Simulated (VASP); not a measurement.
# TaRu (P4/mmm) in VASP: further runs

The runs below take TaRu through single point, with PBEsol.

Program: VASP 6.6.1. These are calculated values, not measurements. Logs are shortened: lines on timing, memory, paths and dates and some standing lists are left out, and cuts for length are marked.

## 1. The cell of the first run

The structure is tetragonal, space group P4/mmm (No. 123). The conventional cell has a = 3.023 Å, b = 3.023 Å, c = 3.387 Å, α = 90.00°, β = 90.00°, γ = 90.00°. Within 3.6 Å of Ta (site symmetry 4/mmm) lie 8 Ru at 2.73 Å and 6 Ta at 3.02 to 3.39 Å. Within 3.6 Å of Ru (site symmetry 4/mmm) lie 8 Ta at 2.73 Å and 6 Ru at 3.02 to 3.39 Å.

## 2. Single point, PBEsol, collinear spin, ferromagnetic start (15.48 Å³/atom)

Input file INCAR:

```
SYSTEM = TaRu
PREC     = Accurate       ! precision mode
ENCUT    = 520            ! plane-wave cutoff, eV
EDIFF    = 1E-6           ! SCF threshold, eV
ISMEAR   = 0              ! smearing method
SIGMA    = 0.15           ! smearing width, eV
LREAL    = .False.        ! projectors in reciprocal space
LASPH    = .True.         ! aspherical terms in the spheres
NELM     = 150            ! most SCF steps
ALGO     = Normal         ! electronic algorithm
ISIF     = 2              ! what is computed and relaxed
LWAVE    = .False.        ! write WAVECAR
LCHARG   = .False.        ! write CHGCAR
ISPIN    = 2              ! spin polarisation
MAGMOM   = 0 1.05         ! initial moments
LORBIT   = 11             ! projections on sites
NUPDOWN  = 1.05           ! fixed moment
LMAXMIX  = 4              ! l up to which the mixer works
GGA      = PS             ! functional
NBANDS   = 24             ! bands
```

Input file KPOINTS:

```
regular mesh
0
Gamma
  16 16 14
  0 0 0
```

Input file POSCAR:

```
TaRu
1.0
    3.0234565505      0.0000000000      0.0000000000
    0.0000000000      3.0234565505      0.0000000000
    0.0000000000      0.0000000000      3.3872292745
Ta Ru
1 1
Direct
    0.5000000000      0.5000000000      0.5000000000
    0.0000000000      0.0000000000      0.0000000000
```

Potentials or basis: VASP PAW PBE potentials, release 64 (Ta_pv, Ru_pv).

Command:

```bash
$ cat potpaw_PBE.64/Ta_pv/POTCAR potpaw_PBE.64/Ru_pv/POTCAR > POTCAR
$ mpirun -np 1 vasp_std > vasp.out
```

OUTCAR:

```text
SYSTEM = TaRu
   PREC = Accurate
   ENCUT = 520
   EDIFF = 1E-6
   ISMEAR = 0
   LREAL = .False.
   LASPH = .True.
   NELM = 150
   ISIF = 2
   ISPIN = 2
   LORBIT = 11
   NUPDOWN = 1.05
   GGA = PS

 ion  position               nearest neighbor table
   1  0.500  0.500  0.500-   2 2.73   2 2.73   2 2.73   2 2.73   2 2.73   2 2.73   2 2.73   2 2.73

   2  0.000  0.000  0.000-   1 2.73   1 2.73   1 2.73   1 2.73   1 2.73   1 2.73   1 2.73   1 2.73

  LATTYP: Found a simple tetragonal cell.
 ALAT       =     3.0234565505
 C/A-ratio  =     1.1203168354

  Lattice vectors:

 A1 = (   3.0234565505,   0.0000000000,   0.0000000000)
 A2 = (   0.0000000000,   3.0234565505,   0.0000000000)
 A3 = (   0.0000000000,   0.0000000000,   3.3872292745)

Analysis of symmetry for initial positions (statically):
=====================================================================
 Subroutine PRICEL returns:
 Original cell was already a primitive cell.

 Routine SETGRP: Setting up the symmetry group for a
 simple tetragonal supercell.

 Subroutine GETGRP returns: Found 16 space group operations
 (whereof 16 operations were pure point group operations)
 out of a pool of 16 trial point group operations.

The static configuration has the point symmetry D_4h.

Analysis of symmetry for dynamics (positions and initial velocities):
=====================================================================
 Subroutine PRICEL returns:
 Original cell was already a primitive cell.

 Routine SETGRP: Setting up the symmetry group for a
 simple tetragonal supercell.

 Subroutine GETGRP returns: Found 16 space group operations
 (whereof 16 operations were pure point group operations)
 out of a pool of 16 trial point group operations.

The dynamic configuration has the point symmetry D_4h.

Analysis of structural, dynamic, and magnetic symmetry:
=====================================================================
 Subroutine PRICEL returns:
 Original cell was already a primitive cell.

 Routine SETGRP: Setting up the symmetry group for a
 simple tetragonal supercell.

 Subroutine GETGRP returns: Found 16 space group operations
 (whereof 16 operations were pure point group operations)
 out of a pool of 16 trial point group operations.

The overall configuration has the point symmetry D_4h.

 Subroutine INISYM returns: Found 16 space group operations
 (whereof 16 operations are pure point group operations),
 and found     1 'primitive' translations

[... 116 lines left out ...]
  Fermi-wavevector in a.u.,A,eV,Ry     =   1.524418  2.880733 31.617914  2.323851
  Thomas-Fermi vector in A             =   2.632728
   LORBIT       =     11    0 simple, 1 ext, 2 COOP (PROOUT), +10 PAW based schemes
   GGA     = PS    functional components
   LHFCALC =     F    Hartree Fock is set to
   AEXX    =    0.0000 exact exchange contribution
   IVDW    =     0    specifies the selected vdW correction
   LEPSILON=     F    determine dielectric tensor
   LRPA    =     F    only Hartree local field effects (RPA)
 spin polarized calculation
 Gauss-broadening in eV      SIGMA  =   0.15
  energy-cutoff  :      520.00
  volume of cell :       30.96
 maximum number of plane-waves:       851
 NGX is ok and might be reduce to    24
   NGX = 11   NGY = 11   NGZ = 13

 number of electron      25.0000001 magnetization       1.0500000

 Free energy of the ion-electron system (eV)
  ---------------------------------------------------
  ext. energy  EPLUGINS =         0.00000000
  ---------------------------------------------------
  free energy    TOTEN  =       -23.10499267 eV

  energy without entropy =      -23.08907529  energy(sigma->0) =      -23.09703398

 E-fermi :   8.8081     XC(G=0): -13.5077

 val. band max:        9.7307733056   @ k =   0.3750   0.2500   0.2857
 cond. band min:       8.8189153746   @ k =   0.4375   0.4375   0.2143
 fundamental gap:     -0.9118579310
 Fermi energy:         9.7359291391

 spin component 1

 k-point     1 :       0.0000    0.0000    0.0000
  band No.  band energies     occupation
      1     -33.7408      1.00000
      2     -33.5869      1.00000
      3     -33.5869      1.00000
      4     -25.3657      1.00000
      5     -25.1933      1.00000
      6     -25.1933      1.00000
[... 637 lines left out ...]
     23      25.0129      0.00000
     24      25.8363      0.00000

 [... further k-points ...]

 spin component 2

 k-point     1 :       0.0000    0.0000    0.0000
  band No.  band energies     occupation
      1     -33.3328      1.00000
      2     -33.2555      1.00000
      3     -33.2555      1.00000
      4     -25.1556      1.00000
      5     -24.9622      1.00000
      6     -24.9622      1.00000
[... 637 lines left out ...]
     23      25.3567      0.00000
     24      26.1152      0.00000

 [... further k-points ...]

------------------------ aborting loop because EDIFF is reached ----------------------------------------

  FORCE on cell =-STRESS in cart. coord.  units (eV):
  Direction    XX          YY          ZZ          XY          YZ          ZX
  --------------------------------------------------------------------------------------
  -------------------------------------------------------------------------------------
  Total        0.4022163      0.4022163      0.2101728      0.0000000      0.0000000      0.0000000
  in kB       20.8122086     20.8122086     10.8751429      0.0000000      0.0000000      0.0000000
  external PRESSURE =      17.4998534 kB  Pullay stress =       0.0000000 kB

 VOLUME and BASIS-vectors are now :
 -----------------------------------------------------------------------------
  energy-cutoff  :      520.00
  volume of cell :       30.96
      direct lattice vectors                 reciprocal lattice vectors
     3.023456551  0.000000000  0.000000000     0.330747270  0.000000000  0.000000000
     0.000000000  3.023456551  0.000000000     0.000000000  0.330747270  0.000000000
     0.000000000  0.000000000  3.387229275     0.000000000  0.000000000  0.295226546

 POSITION                                       TOTAL-FORCE (eV/Angst)
 -----------------------------------------------------------------------------------
      1.51173      1.51173      1.69361         0.000000      0.000000      0.000000
      0.00000      0.00000      0.00000         0.000000      0.000000      0.000000
 -----------------------------------------------------------------------------------
    total drift:                                0.000000      0.000000     -0.000000

  FREE ENERGIE OF THE ION-ELECTRON SYSTEM (eV)
  ---------------------------------------------------
  free  energy   TOTEN  =       -23.1049926722 eV

  energy  without entropy=      -23.0890752931  energy(sigma->0) =      -23.09703398

 total charge

# of ion       s       p       d       tot
------------------------------------------
    1        0.384   6.218   2.292   8.894
    2        0.405   6.288   6.078  12.770
--------------------------------------------------
tot          0.789  12.505   8.370  21.664

 magnetization (x)

# of ion       s       p       d       tot
------------------------------------------
    1        0.007   0.019   0.351   0.377
    2        0.014   0.033   0.440   0.488
--------------------------------------------------
tot          0.022   0.052   0.791   0.865
```

Wall time 9.8 min (1 thread of Intel Xeon 8259CL, shared host); peak memory 0.48 GiB.

Results:

| Item | Value |
| --- | --- |
| Free energy | -23.1050 eV |
| Pressure | 1.7 GPa |
| Net moment | 1.05 μB per cell |
| Site moments | Ta +0.38; Ru +0.49 μB |
| Valence electrons inside the program's atomic spheres | Ta 8.89; Ru 12.77 |

Caveat: the PAW data sets were made with another functional, which shifts forces and pressure a little; spin-orbit coupling is left out, which moves the levels of the heavy elements; the total moment is fixed, so each spin has its own Fermi level and the state may be an excited one.

## 3. Single point, PBEsol, collinear spin, ferromagnetic start (14.79 Å³/atom)

This run uses another cell than the first one, of 14.79 Å³/atom.

Input file INCAR:

```
PREC = Accurate ; ENCUT = 520
EDIFF = 1E-6 ; ISMEAR = 0
SIGMA = 0.15 ; LREAL = F
LASPH = T ; NELM = 150
ALGO = Fast ; ISIF = 2
LWAVE = F ; LCHARG = F
ISPIN = 2 ; MAGMOM = 0 0.9
LORBIT = 11 ; NUPDOWN = 0.9
LMAXMIX = 4 ; GGA = PS
NBANDS = 24
```

Input file KPOINTS:

```
regular mesh
0
Gamma
  16 16 14
```

Input file POSCAR:

```
TaRu
1.0
    2.9773975094      0.0000000000      0.0000000000
    0.0000000000      2.9773975094      0.0000000000
    0.0000000000      0.0000000000      3.3356285553
Ta Ru
1 1
Direct
    0.5000000000      0.5000000000      0.5000000000
    0.0000000000      0.0000000000      0.0000000000
```

Potentials or basis: VASP PAW PBE potentials, release 64 (Ta_pv, Ru_pv).

Command:

```bash
$ cat potpaw_PBE.64/Ta_pv/POTCAR potpaw_PBE.64/Ru_pv/POTCAR > POTCAR
$ mpirun -np 1 vasp_std > vasp.out
```

Wall time 10 min (1 thread of AMD EPYC (Zen 3), shared host); peak memory 0.44 GiB.

The run converged. Its results:

```
Free energy                                           : -23.0940 eV
Pressure                                              : 15.4 GPa
Net moment                                            : 0.90 μB per cell
Site moments                                          : Ta +0.34; Ru +0.41 μB
Valence electrons inside the program's atomic spheres : Ta 8.99; Ru 12.87
```

Stress tensor (GPa, compression positive):
```
15.65  0.00  0.00
 0.00 15.65  0.00
 0.00  0.00 14.82
```

Caveat: the cell stands under pressure; the PAW data sets were made with another functional, which shifts forces and pressure a little; spin-orbit coupling is left out, which moves the levels of the heavy elements; the total moment is fixed, so each spin has its own Fermi level and the state may be an excited one.

## 4. Single point, PBEsol, collinear spin, ferromagnetic start (12.69 Å³/atom)

This run uses another cell than the first one, of 12.69 Å³/atom.

Input file INCAR:

```
ALGO = Fast ; EDIFF = 1E-7
ENCUT = 520 ; GGA = PS
ISIF = 2 ; ISMEAR = 0
ISPIN = 2 ; LASPH = T
LCHARG = F ; LMAXMIX = 4
LORBIT = 11 ; LREAL = F
LWAVE = F ; MAGMOM = 0 0.45
NBANDS = 24 ; NELM = 150
NUPDOWN = 0.45 ; PREC = Accurate
SIGMA = 0.15
```

Input file KPOINTS:

```
k-points
0
Gamma
  16 16 14
```

Input file POSCAR:

```
TaRu
1.0
    2.8299186167      0.0000000000      0.0000000000
    0.0000000000      2.8299186167      0.0000000000
    0.0000000000      0.0000000000      3.1704054690
Ta Ru
1 1
Direct
    0.5000000000      0.5000000000      0.5000000000
    0.0000000000      0.0000000000      0.0000000000
```

Command:

```bash
$ cat potpaw_PBE.64/Ta_pv/POTCAR potpaw_PBE.64/Ru_pv/POTCAR > POTCAR
$ mpirun -np 1 vasp_std > vasp.out
```

It took 13 min on 1 thread of Intel Xeon 8259CL, shared host; peak memory 0.39 GiB.

It converged, with:

```
Free energy                                           : -22.0295 eV
Pressure                                              : 84.1 GPa
Net moment                                            : 0.45 μB per cell
Site moments                                          : Ta +0.18; Ru +0.20 μB
Valence electrons inside the program's atomic spheres : Ta 9.39; Ru 13.24
```

Stress tensor (GPa, compression positive):
```
84.59  0.00  0.00
 0.00 84.59  0.00
 0.00  0.00 83.16
```

Caveat: the cell stands under pressure; the PAW data sets were made with another functional, which shifts forces and pressure a little; spin-orbit coupling is left out, which moves the levels of the heavy elements; the total moment is fixed, so each spin has its own Fermi level and the state may be an excited one.

## 5. Summary

```tsv
fixed moment (μB)	cell	pressure (GPa)	moment (μB)
1.05	a = 3.023, b = 3.023, c = 3.387 Å, 2 atoms	1.7	1.05
0.9	a = 2.977, b = 2.977, c = 3.336 Å, 2 atoms	15.4	0.90
0.45	a = 2.830, b = 2.830, c = 3.170 Å, 2 atoms	84.1	0.45
```

Alike in all rows: task single point; level PBEsol; potentials or basis VASP PAW PBE potentials, release 64 (Ta_pv, Ru_pv); spin collinear, ferromagnetic start; k mesh 16 × 16 × 14; cutoff (eV) 520; smearing gaussian 0.15 eV.

Caveats: the PAW data sets were made with another functional, which shifts forces and pressure a little; spin-orbit coupling is left out, which moves the levels of the heavy elements; the total moment is fixed, so each spin has its own Fermi level and the state may be an excited one; the cell stands under pressure (at least some runs).

Absolute energies hang on the potentials; compare differences alone.
